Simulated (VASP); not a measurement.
Write the native input for VASP 6.6.1 that does the following.

```yaml
Task: single point
Functional: r2SCAN
Dispersion: D4
Potentials_or_basis: VASP PAW PBE potentials, release 64 (Ti_sv, Zn)
Cutoff: 520 eV
k_mesh: 9 × 9 × 9
Occupations: fermi-dirac, width 0.15 eV
Spin: no spin polarisation
Dipole_correction: no
Further_INCAR_settings: ALGO = Normal; EDIFF = 1e-06; NBANDS = 32
```

Crystal: TiZn3.

```xyz
4
Lattice="3.9322 0.0000 0.0000 0.0000 3.9322 0.0000 0.0000 0.0000 4.0633" Properties=species:S:1:pos:R:3 pbc="T T T"
Ti    0.0000    0.0000    0.0000
Zn    0.0000    1.9661    2.0316
Zn    1.9661    0.0000    2.0316
Zn    1.9661    1.9661    0.0000
```

The input as run:

POSCAR

```
TiZn3
1.0
    3.9322000000      0.0000000000      0.0000000000
    0.0000000000      3.9322000000      0.0000000000
    0.0000000000      0.0000000000      4.0632733333
Ti Zn
1 3
Direct
    0.0000000000      0.0000000000      0.0000000000
    0.0000000000      0.5000000000      0.5000000000
    0.5000000000      0.0000000000      0.5000000000
    0.5000000000      0.5000000000      0.0000000000
```

INCAR.step1

```
ALGO = Normal
EDIFF = 1E-4
ENCUT = 520
GGA = PE
ISMEAR = -1
LASPH = T
LCHARG = F
LREAL = F
LWAVE = T
NBANDS = 32
NELM = 60
PREC = Accurate
SIGMA = 0.15
```

INCAR.step2

```
ALGO = Normal
EDIFF = 1E-6
ENCUT = 520
ISIF = 2
ISMEAR = -1
ISTART = 1
IVDW = 13
LASPH = T
LCHARG = T
LELF = T
LMIXTAU = T
LREAL = F
LVHAR = T
LWAVE = F
METAGGA = R2SCAN
NBANDS = 32
NELM = 60
PREC = Accurate
SIGMA = 0.15
VDW_A1 = 0.51559235
VDW_A2 = 5.77342911
VDW_S6 = 1.0
VDW_S8 = 0.6018749
```

KPOINTS

```
k-points
0
Gamma
  9 9 9
```

Potentials or basis: VASP PAW PBE potentials, release 64 (Ti_sv, Zn).

Run with:

```bash
$ cat potpaw_PBE.64/Ti_sv/POTCAR potpaw_PBE.64/Zn/POTCAR > POTCAR
$ cp INCAR.step1 INCAR
$ mpirun -np 1 vasp_std > vasp.out
$ cp INCAR.step2 INCAR
$ mpirun -np 1 vasp_std > vasp.out
```

It gave:

```json
{
 "Pressure": "-7.4 GPa",
 "Band gap on the k mesh": "zero (bands 24 and 25 overlap by 2.02 eV)",
 "Dispersion energy per atom": "-0.100 eV"
}
```

Caveat: the cell stands under tension; the PAW data sets were made with another functional, which shifts forces and pressure a little.

It took 4 min on 1 thread of Intel(R) Xeon(R) 6975P-C (Granite Rapids) (shared host), peak memory 0.26 GiB.
